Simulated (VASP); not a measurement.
# What goes wrong when SbAs is relaxed with a bad input, part 2 of 2

Some relaxations of SbAs get a fault in the input on purpose. Which of them show, and how? The starting structure is a computed structure from the Materials Project.

VASP 6.6.1.

Results so far: reference 25.20 Å³ an atom; too few electronic steps 25.20 Å³ an atom.

## 5. Relaxation with a functional's name that the tag doesn't take

Level of this step: the functional as typed; plane waves and PAW (Sb, As) (VASP).

A slip made on purpose: a functional's name that the tag doesn't take. Against step 2 the input has GGA = PBESOL (also changed: NELM).

File INCAR:

```
SYSTEM = SbAs
PREC = Accurate
ENCUT = 450
EDIFF = 1E-06
NELM = 60
ISMEAR = 0
SIGMA = 0.03
LREAL = .FALSE.
ALGO = Normal
GGA = PBESOL
LORBIT = 11
LWAVE = .FALSE.
LCHARG = .FALSE.
KPAR = 2
IBRION = 2
NSW = 50
ISIF = 3
EDIFFG = -0.01
```

File POSCAR:

```
SbAs
1.0
    2.0327141219      1.1735880455      3.7165943000
   -2.0327141219      1.1735880455      3.7165943000
    0.0000000000     -2.3471760909      3.7165943000
Sb As
1 1
Direct
    0.7709015900      0.7709015900      0.7709015900
    0.2291004100      0.2291004100      0.2291004100
```

File KPOINTS:

```
Automatic mesh
0
Gamma
6 6 6
0 0 0
```

The projector-augmented-wave data sets are Sb and As (PBE family, release 64).

On the command line:

```
$ mpirun -np 2 vasp_std
```

The log of the run:

```text
[banner, memory and clock lines left out]
running    2 mpi-ranks, on    1 nodes
[...]
|                                                                             |
|     EEEEEEE  RRRRRR   RRRRRR   OOOOOOO  RRRRRR      ###     ###     ###     |
|     E        R     R  R     R  O     O  R     R     ###     ###     ###     |
|     E        R     R  R     R  O     O  R     R     ###     ###     ###     |
|     EEEEE    RRRRRR   RRRRRR   O     O  RRRRRR       #       #       #      |
|     E        R   R    R   R    O     O  R   R                               |
|     E        R    R   R    R   O     O  R    R      ###     ###     ###     |
|     EEEEEEE  R     R  R     R  OOOOOOO  R     R     ###     ###     ###     |
|                                                                             |
|     Error: One of the selected functionals does not exist.                  |
|                                                                             |
|       ---->  I REFUSE TO CONTINUE WITH THIS SICK JOB ... BYE!!! <----       |
|                                                                             |

1
1
```

The job ended after 1.8 s (2 MPI ranks of Intel Xeon Platinum 8375C at 2.90GHz (Ice Lake), shared host).

VASP stopped with this message: “Error: One of the selected functionals does not exist”.

## 6. Relaxation with a smearing far too wide

A slip made on purpose: a smearing far too wide. Against step 2 the input has SIGMA = 2 (also changed: NELM).

INCAR: that of step 5 with these lines changed.

```diff
@@ -6,6 +6,6 @@
 ISMEAR = 0
-SIGMA = 0.03
+SIGMA = 2
 LREAL = .FALSE.
 ALGO = Normal
-GGA = PBESOL
+GGA = PS
 LORBIT = 11
```

POSCAR is that of step 5.

KPOINTS is that of step 5.

On the command line:

```
$ mpirun -np 2 vasp_std
```

The log of the run:

```text
[... set-up lines as in an earlier step ...]
 entering main loop
       N       E                     dE             d eps       ncg     rms          rms(c)
DAV:   1     0.333939882915E+02    0.33394E+02   -0.36530E+03   576   0.794E+02
DAV:   2    -0.881275856824E+01   -0.42207E+02   -0.41237E+02   824   0.122E+02
DAV:   3    -0.104650910507E+02   -0.16523E+01   -0.16269E+01   686   0.298E+01
DAV:   4    -0.104799894818E+02   -0.14898E-01   -0.14840E-01   693   0.310E+00
[...]
DAV:  10    -0.104266701473E+02    0.24817E-06   -0.19493E-05   618   0.345E-02    0.187E-02
DAV:  11    -0.104266689072E+02    0.12401E-05   -0.13447E-05   599   0.178E-02    0.377E-03
DAV:  12    -0.104266687346E+02    0.17265E-06   -0.11905E-06   297   0.811E-03
   1 F= -.10426669E+02 E0= -.94632855E+01  d E =-.104267E+02
[... from here on, the cycles between the ionic steps are left out ...]
   2 F= -.10458681E+02 E0= -.94472456E+01  d E =-.320122E-01
   3 F= -.10464747E+02 E0= -.94161777E+01  d E =-.380784E-01
   4 F= -.10489853E+02 E0= -.94459044E+01  d E =-.251055E-01
   5 F= -.10545042E+02 E0= -.95261947E+01  d E =-.802947E-01
   6 F= -.10445814E+02 E0= -.95408050E+01  d E =0.189326E-01
   7 F= -.10550751E+02 E0= -.95493364E+01  d E =-.860038E-01
   8 F= -.10552411E+02 E0= -.95634450E+01  d E =-.876634E-01
   9 F= -.10562560E+02 E0= -.95625296E+01  d E =-.101494E-01
  10 F= -.10563069E+02 E0= -.95617719E+01  d E =-.106583E-01
  11 F= -.10565226E+02 E0= -.95385979E+01  d E =-.215756E-02
  12 F= -.10565560E+02 E0= -.95458469E+01  d E =-.249124E-02
  13 F= -.10565640E+02 E0= -.95460283E+01  d E =-.798909E-04
  14 F= -.10565819E+02 E0= -.95464739E+01  d E =-.259136E-03
  15 F= -.10565906E+02 E0= -.95469476E+01  d E =-.345945E-03
[...]
reached required accuracy - stopping structural energy minimisation
```

Run time: 56 s. Hardware: 2 MPI ranks; peak memory 0.34 GiB; 1.8 min of CPU time.

OUTCAR, selected parts (step 6):

```text
  Total        0.0013222      0.0013222      0.0126808      0.0000000      0.0000000      0.0000000
  in kB        0.0420328      0.0420328      0.4031363      0.0000000      0.0000000      0.0000000
  external PRESSURE =       0.1624006 kB  Pullay stress =       0.0000000 kB

 POSITION                                       TOTAL-FORCE (eV/Angst)
 -----------------------------------------------------------------------------------
     -0.00000      0.00000      7.60880         0.000000     -0.000000     -0.003606
     -0.00000      0.00000      2.53436        -0.000000      0.000000      0.003606
 -----------------------------------------------------------------------------------
    total drift:                                0.000000      0.000000     -0.000030

  FREE ENERGIE OF THE ION-ELECTRON SYSTEM (eV)
  ---------------------------------------------------
  free  energy   TOTEN  =       -10.5659060598 eV

  energy  without entropy=       -8.5279890914  energy(sigma->0) =       -9.54694758

[... 2 parts as in an earlier step ...]

[... 2 further parts left out ...]
[key lines of the parts left out:]
E-fermi :   6.3757
```

With a smearing far too wide the cell ends at 25.199 Å³ an atom, -0.01 % from the reference, in a cell of other symmetry than the reference's.

## 7. All runs side by side

| run | ended | volume (Å³/atom) | change (%) | pressure left (GPa) | core minutes |
| --- | --- | --- | --- | --- | --- |
| reference | converged | 25.2 | - | -0.01 | 1.4 |
| too few electronic steps | converged | 25.2 | 0.0 | -0.03 | 1.57 |
| too few ionic steps | not converged | - | - | - | 0.327 |
| a functional's name that the tag doesn't take | stopped by VASP | - | - | - | 0.06 |
| a smearing far too wide | converged | 25.199 | -0.01 | 0.02 | 1.87 |

Core minutes are wall time times ranks, summed over the relaxations behind a row (those for a bulk modulus apart), on shared hosts.

## 8. What came out

```json
{
 "volume of the reference": "25.20 Å³/atom",
 "volume against the reference, too few electronic steps": "+0.00 %",
 "volume against the reference, a smearing far too wide": "-0.01 %",
 "run with too few ionic steps": "not converged",
 "run with a functional's name that the tag doesn't take": "stopped by VASP"
}
```

In words: VASP stopped by itself in the run with a functional's name that the tag doesn't take. The run with too few ionic steps didn't converge. Finished, but with signs in the output that stand out against the reference: too few electronic steps, with the volume changed by less than 0.1 % (signs: warnings that the electronic loop ran out of cycles); a smearing far too wide, with the volume changed by less than 0.1 %, in a cell of other symmetry than the reference's (signs: 0.8 GPa at the first ionic step (of the first relaxations, not shown; reference: -1.7 GPa) and a large entropy term in the energy). The reference was restarted once and the runs with a slip weren't, so their cells may not have settled fully. Further runs on this material are not shown.

[Lines on the potential files, build, host, timing and source positions are cut from VASP's logs without a mark.]

[Logs are printed without paths, hosts, clocks, repeated set-up lines and the standing remarks that a program may print on its own settings, such as how far it seeks lower states.]

[Hosts, paths, dates, database ids (printed as entryN), source tags and the programs' standing remarks are cut or masked in the printed files.]
